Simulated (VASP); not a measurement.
# HfOs (P1) in VASP: a series of runs

The runs below take HfOs through single point, with PBEsol.

All numbers are computed with VASP 6.6.1; they aren't measurements. Logs are shortened: lines on timing, memory, paths and dates and some standing lists are left out, and cuts for length are marked.

## (1) The cell of the first run

The typed cell holds 2 atoms: a = 3.227 Å, b = 3.280 Å, c = 3.255 Å, α = 90.54°, β = 89.27°, γ = 91.32°.

## (2) Single point, PBEsol

Input file INCAR:

```
SYSTEM = HfOs
  PREC = Accurate
  ENCUT = 520
  EDIFF = 1E-6
  ISMEAR = -1
  SIGMA = 0.1
  LREAL = .FALSE.
  LASPH = .TRUE.
  NELM = 60
  ALGO = Normal
  ISIF = 2
  LWAVE = .FALSE.
  LCHARG = .TRUE.
  GGA = PS
  LELF = .TRUE.
  LVHAR = .TRUE.
  NBANDS = 16
```

Input file KPOINTS:

```
Automatic mesh
0
G
  6 6 6
  0 0 0
```

Input file POSCAR:

```
HfOs
1.0
    3.2269600000     -0.0374900000      0.0204200000
   -0.0374900000      3.2793100000     -0.0152400000
    0.0204200000     -0.0152400000      3.2548500000
Hf Os
1 1
Direct
    0.9983100000      0.0017400000      0.9998800000
    0.5019790791      0.4971365502      0.5056291529
```

Potentials or basis: VASP PAW PBE potentials, release 64 (Hf_pv, Os).

Launch:

```sh
$ cat potpaw_PBE.64/Hf_pv/POTCAR potpaw_PBE.64/Os/POTCAR > POTCAR
$ mpirun -np 1 vasp_std > vasp.out
```

OUTCAR:

```text
SYSTEM = HfOs
   PREC = Accurate
   ENCUT = 520
   EDIFF = 1E-6
   ISMEAR = -1
   LREAL = .FALSE.
   LASPH = .TRUE.
   NELM = 60
   ISIF = 2
   GGA = PS

 ion  position               nearest neighbor table
   1  0.998  0.002  1.000-   2 2.78   2 2.79   2 2.81   2 2.81   2 2.81   2 2.82   2 2.83   2 2.89

   2  0.502  0.497  0.506-   1 2.78   1 2.79   1 2.81   1 2.81   1 2.81   1 2.82   1 2.83   1 2.89

  LATTYP: Found a triclinic cell.
 ALAT       =     7.8971314509
 B/A-ratio  =     0.4086600800
 C/A-ratio  =     0.9195419272
 COS(alpha) =     0.0009229007
 COS(beta)  =     0.5525512692
 COS(gamma) =     0.8129529960

  Lattice vectors:

 A1 = (  -6.4368500000,  -3.1890900000,  -3.2804500000)
 A2 = (  -3.2269600000,   0.0374900000,  -0.0204200000)
 A3 = (  -0.0033500000,  -3.2488300000,  -6.4944600000)

Analysis of symmetry for initial positions (statically):
=====================================================================
 Subroutine PRICEL returns:
 Original cell was already a primitive cell.

 Routine SETGRP: Setting up the symmetry group for a
 triclinic supercell.

 Subroutine GETGRP returns: Found  1 space group operations
 (whereof  1 operations were pure point group operations)
 out of a pool of  2 trial point group operations.

The static configuration has the point symmetry C_1 .

Analysis of symmetry for dynamics (positions and initial velocities):
=====================================================================
 Subroutine PRICEL returns:
 Original cell was already a primitive cell.

 Routine SETGRP: Setting up the symmetry group for a
 triclinic supercell.

 Subroutine GETGRP returns: Found  1 space group operations
 (whereof  1 operations were pure point group operations)
 out of a pool of  2 trial point group operations.

The dynamic configuration has the point symmetry C_1 .

 Subroutine INISYM returns: Found  1 space group operations
 (whereof  1 operations are pure point group operations),
 and found     1 'primitive' translations

----------------------------------------------------------------------------------------

                                     Primitive cell

  volume of cell :      34.4368

  direct lattice vectors                    reciprocal lattice vectors
     3.226960000 -0.037490000  0.020420000     0.309942445  0.003534390 -0.001927942
    -0.037490000  3.279310000 -0.015240000     0.003534390  0.304989138  0.001405860
     0.020420000 -0.015240000  3.254850000    -0.001927942  0.001405860  0.307252498

  length of vectors
     3.227242371  3.279559701  3.254949732     0.309968592  0.305012856  0.307261763

  position of ions in fractional coordinates (direct lattice)
     0.998310000  0.001740000  0.999880000
     0.501979079  0.497136550  0.505629153

  ion indices of the primitive-cell ions
   primitive index   ion index
                 1           1
                 2           2

----------------------------------------------------------------------------------------

 KPOINTS: Automatic mesh

Automatic generation of k-mesh.
 Grid dimensions read from file:
 generate k-points for:    6    6    6

 Generating k-lattice:

  Cartesian coordinates                     Fractional coordinates (reciprocal lattice)
     0.051657074  0.000589065 -0.000321324     0.166666667 -0.000000000  0.000000000
     0.000589065  0.050831523  0.000234310     0.000000000  0.166666667 -0.000000000
    -0.000321324  0.000234310  0.051208750     0.000000000  0.000000000  0.166666667

  Length of vectors
     0.051661432  0.050835476  0.051210294

  Shift w.r.t. Gamma in fractional coordinates (k-lattice)
     0.000000000  0.000000000  0.000000000

 Subroutine IBZKPT returns following result:
 ===========================================

 Found    112 irreducible k-points:

 Following reciprocal coordinates:
            Coordinates               Weight
  0.000000  0.000000  0.000000      1.000000
  0.166667 -0.000000  0.000000      2.000000
  0.333333  0.000000  0.000000      2.000000
  0.500000  0.000000 -0.000000      1.000000
 -0.000000  0.166667  0.000000      2.000000
  0.166667  0.166667  0.000000      2.000000
[... 16 lines left out ...]
  0.333333  0.000000  0.166667      2.000000
  0.500000  0.000000  0.166667      2.000000
 [... further k-points ...]
   k-points           NKPTS =    112   k-points in BZ     NKDIM =    112   number of bands    NBANDS=     16
   number of dos      NEDOS =    301   number of ions     NIONS =      2
   total plane-waves  NPLWV =  13824
   dimension x,y,z NGX =    24 NGY =   24 NGZ =   24
   dimension x,y,z NGXF=    48 NGYF=   48 NGZF=   48
   ions per type =               1   1
   NGX,Y,Z   is equivalent  to a cutoff of  12.36, 12.17, 12.26 a.u.
   NGXF,Y,Z  is equivalent  to a cutoff of  24.73, 24.33, 24.52 a.u.
 SYSTEM =  HfOs
   PREC   = accura    normal or accurate (medium, high low for compatibility)
   ISTART =      0    job   : 0-new  1-cont  2-samecut
   ICHARG =      2    charge: 1-file 2-atom 10-const
   ISPIN  =      1    spin polarized calculation?
   LNONCOLLINEAR =      F non collinear calculations
   LSORBIT =      F    spin-orbit coupling
   LASPH  =      T    aspherical Exc in radial PAW
   ENCUT  =  520.0 eV  38.22 Ry    6.18 a.u.   6.00  6.10  6.05*2*pi/ulx,y,z
   NELM   =     60;   NELMIN=  2; NELMDL= -5     # of ELM steps
   EDIFF  = 0.1E-05   stopping-criterion for ELM
   LREAL  =      F    real-space projection
   EDIFFG = 0.1E-04   stopping-criterion for IOM
   NSW    =      0    number of steps for IOM
   IBRION =     -1    ionic relax: 0-MD 1-quasi-New 2-CG
   NFREE  =      0    steps in history (QN), initial steepest desc. (CG)
   ISIF   =      2    stress and relaxation
   ISYM   =      2    0-nonsym 1-usesym 2-fastsym
   POTIM  = 0.5000    time-step for ionic-motion
   TEBEG  =    0.0;   TEEND  =   0.0 temperature during run
   PSTRESS=    0.0 pullay stress
   NELECT =      18.0000    total number of electrons
   NUPDOWN=      -1.0000    fix difference up-down
   EMIN   =  10.00;   EMAX   =-10.00  energy-range for DOS
   EFERMI =   0.00;   METHOD = LEGACY
   ISMEAR =    -1;   SIGMA  =   0.10  broadening in eV -4-tet -1-fermi 0-gaus
   EFERMI_NEDOS =   21; number of points for ismear=-14 and -15
   IALGO  =     38    algorithm
   IMIX   =      4    mixing-type and parameters
     AMIX     =   0.40;   BMIX     =  1.00
     AMIX_MAG =   1.60;   BMIX_MAG =  1.00
  volume/ion in A,a.u.               =      17.22       116.20
  Fermi-wavevector in a.u.,A,eV,Ry     =   1.318736  2.492051 23.661428  1.739066
  Thomas-Fermi vector in A             =   2.448685
   LORBIT       =      0    0 simple, 1 ext, 2 COOP (PROOUT), +10 PAW based schemes
   GGA     = PS    functional components
   LHFCALC =     F    Hartree Fock is set to
   AEXX    =    0.0000 exact exchange contribution
   IVDW    =     0    specifies the selected vdW correction
   LEPSILON=     F    determine dielectric tensor
   LRPA    =     F    only Hartree local field effects (RPA)
 non-spin polarized calculation
  energy-cutoff  :      520.00
  volume of cell :       34.44
 maximum number of plane-waves:       942
   NGX = 11   NGY = 13   NGZ = 13

 number of electron      18.0000004 magnetization

 Free energy of the ion-electron system (eV)
  ---------------------------------------------------
  ext. energy  EPLUGINS =         0.00000000
  ---------------------------------------------------
  free energy    TOTEN  =       -24.06170010 eV

  energy without entropy =      -24.04284550  energy(sigma->0) =      -24.05227280

 E-fermi :   6.9517     XC(G=0): -12.8042

 val. band max:        6.9363338281   @ k =   0.5000   0.1667   0.5000
 cond. band min:       6.9596107182   @ k =   0.5000   0.5000   0.1667
 fundamental gap:      0.0232768902
 Fermi energy:         6.9517403501

 k-point     1 :       0.0000    0.0000    0.0000
  band No.  band energies     occupation
      1     -23.5116      2.00000
      2     -23.5017      2.00000
      3     -23.4870      2.00000
      4      -2.1583      2.00000
      5       1.5429      2.00000
      6       1.5800      2.00000
[... 8 lines left out ...]
     15      14.5337      0.00000
     16      14.7750      0.00000

 k-point     2 :       0.1667   -0.0000    0.0000
  band No.  band energies     occupation
      1     -23.5963      2.00000
      2     -23.5059      2.00000
      3     -23.4959      2.00000
      4      -1.5310      2.00000
      5       1.8356      2.00000
      6       2.0242      2.00000
[... 8 lines left out ...]
     15      13.2389      0.00000
     16      17.2927      0.00000

 k-point     3 :       0.3333    0.0000    0.0000
  band No.  band energies     occupation
      1     -23.8032      2.00000
      2     -23.4973      2.00000
      3     -23.4865      2.00000
      4       0.1239      2.00000
      5       2.6214      2.00000
      6       2.7692      2.00000
[... 8 lines left out ...]
     15      12.3058      0.00000
     16      19.7942      0.00000

 k-point     4 :       0.5000    0.0000   -0.0000
  band No.  band energies     occupation
      1     -23.9037      2.00000
      2     -23.4930      2.00000
      3     -23.4818      2.00000
      4       1.8085      2.00000
      5       2.3910      2.00000
      6       3.2709      2.00000
[... 8 lines left out ...]
     15      13.0806      0.00000
     16      19.7902      0.00000
[... 324 lines left out ...]
 k-point    22 :       0.1667   -0.0000    0.1667
  band No.  band energies     occupation
      1     -23.5991      2.00000
      2     -23.5791      2.00000
      3     -23.4996      2.00000
      4      -0.9978      2.00000
      5       2.0959      2.00000
      6       2.4161      2.00000
[... 8 lines left out ...]
     15      14.6483      0.00000
     16      16.3366      0.00000

 k-point    23 :       0.3333    0.0000    0.1667
  band No.  band energies     occupation
      1     -23.7870      2.00000
      2     -23.5725      2.00000
      3     -23.4877      2.00000
      4       0.4052      2.00000
      5       2.5129      2.00000
      6       3.2608      2.00000
[... 8 lines left out ...]
     15      13.0815      0.00000
     16      18.5861      0.00000

 k-point    24 :       0.5000    0.0000    0.1667
  band No.  band energies     occupation
      1     -23.8841      2.00000
      2     -23.5648      2.00000
      3     -23.4821      2.00000
      4       1.7627      2.00000
      5       2.1822      2.00000
      6       3.5339      2.00000
[... 8 lines left out ...]
     15      13.1642      0.00000
     16      19.5450      0.00000

 [... further k-points ...]

------------------------ aborting loop because EDIFF is reached ----------------------------------------

  FORCE on cell =-STRESS in cart. coord.  units (eV):
  Direction    XX          YY          ZZ          XY          YZ          ZX
  --------------------------------------------------------------------------------------
  -------------------------------------------------------------------------------------
  Total       -0.9808824     -1.8088414     -1.4496623      0.4756006      0.1843025     -0.2348493
  in kB      -45.6356838    -84.1565898    -67.4457330     22.1273811      8.5746972    -10.9263973
  external PRESSURE =     -65.7460022 kB  Pullay stress =       0.0000000 kB

 VOLUME and BASIS-vectors are now :
 -----------------------------------------------------------------------------
  energy-cutoff  :      520.00
  volume of cell :       34.44
      direct lattice vectors                 reciprocal lattice vectors
     3.226960000 -0.037490000  0.020420000     0.309942445  0.003534390 -0.001927942
    -0.037490000  3.279310000 -0.015240000     0.003534390  0.304989138  0.001405860
     0.020420000 -0.015240000  3.254850000    -0.001927942  0.001405860  0.307252498

 POSITION                                       TOTAL-FORCE (eV/Angst)
 -----------------------------------------------------------------------------------
      3.24186     -0.04696      3.27482         0.070426     -0.097275      0.125552
      1.61155      1.60374      1.64842        -0.070426      0.097275     -0.125552
 -----------------------------------------------------------------------------------
    total drift:                                0.000125     -0.000129      0.000110

  FREE ENERGIE OF THE ION-ELECTRON SYSTEM (eV)
  ---------------------------------------------------
  free  energy   TOTEN  =       -24.0617000975 eV

  energy  without entropy=      -24.0428455037  energy(sigma->0) =      -24.05227280
```

Wall time 22 s (1 thread of Intel Xeon Platinum 8375C at 2.90GHz (Ice Lake), shared host); peak memory 0.19 GiB.

Results:

```yaml
Free_energy: -24.0617 eV
Pressure: -6.6 GPa
Largest_force: 0.174 eV/Å
Band_gap_on_the_k_mesh: zero (bands 9 and 10 overlap by 1.47 eV)
```

Forces on the atoms (eV/Å):
```
Hf   0.070 -0.097  0.126
Os  -0.070  0.097 -0.126
```

Levels at points of the mesh, in eV from the Fermi level:
```
           k point  band 5  band 6  band 7  band 8  band 9  band 10  band 11  band 12  band 13  band 14
(0.00, 0.00, 0.00)   -5.41   -5.37   -1.89   -1.75   -1.53     2.22     2.43     5.60     5.89     6.02
(0.50, 0.00, 0.00)   -4.56   -3.68   -1.99   -1.94   -0.97    -0.89     0.98     1.11     1.20     3.92
(0.00, 0.50, 0.00)   -4.68   -3.72   -1.92   -1.85   -1.05    -0.80     0.68     1.25     1.37     4.02
(0.50, 0.50, 0.00)   -5.67   -3.51   -3.41    0.23    0.48     0.57     0.85     3.11     5.91     5.98
(0.00, 0.00, 0.50)   -4.62   -3.70   -1.98   -1.86   -1.01    -0.84     0.81     1.13     1.34     3.97
(0.50, 0.00, 0.50)   -5.67   -3.57   -3.52    0.34    0.58     0.66     0.82     3.25     5.97     6.05
(0.00, 0.50, 0.50)   -5.68   -3.38   -3.35    0.22    0.38     0.55     0.68     2.96     5.82     6.05
(0.50, 0.50, 0.50)   -3.31   -3.25   -2.27   -2.14   -2.05     0.34     0.45     3.94     6.03     6.17
```

Caveat: the cell stands under tension; the PAW data sets were made with another functional, which shifts forces and pressure a little; spin-orbit coupling is left out, which moves the levels of the heavy elements.

[end of part 1 of 3]
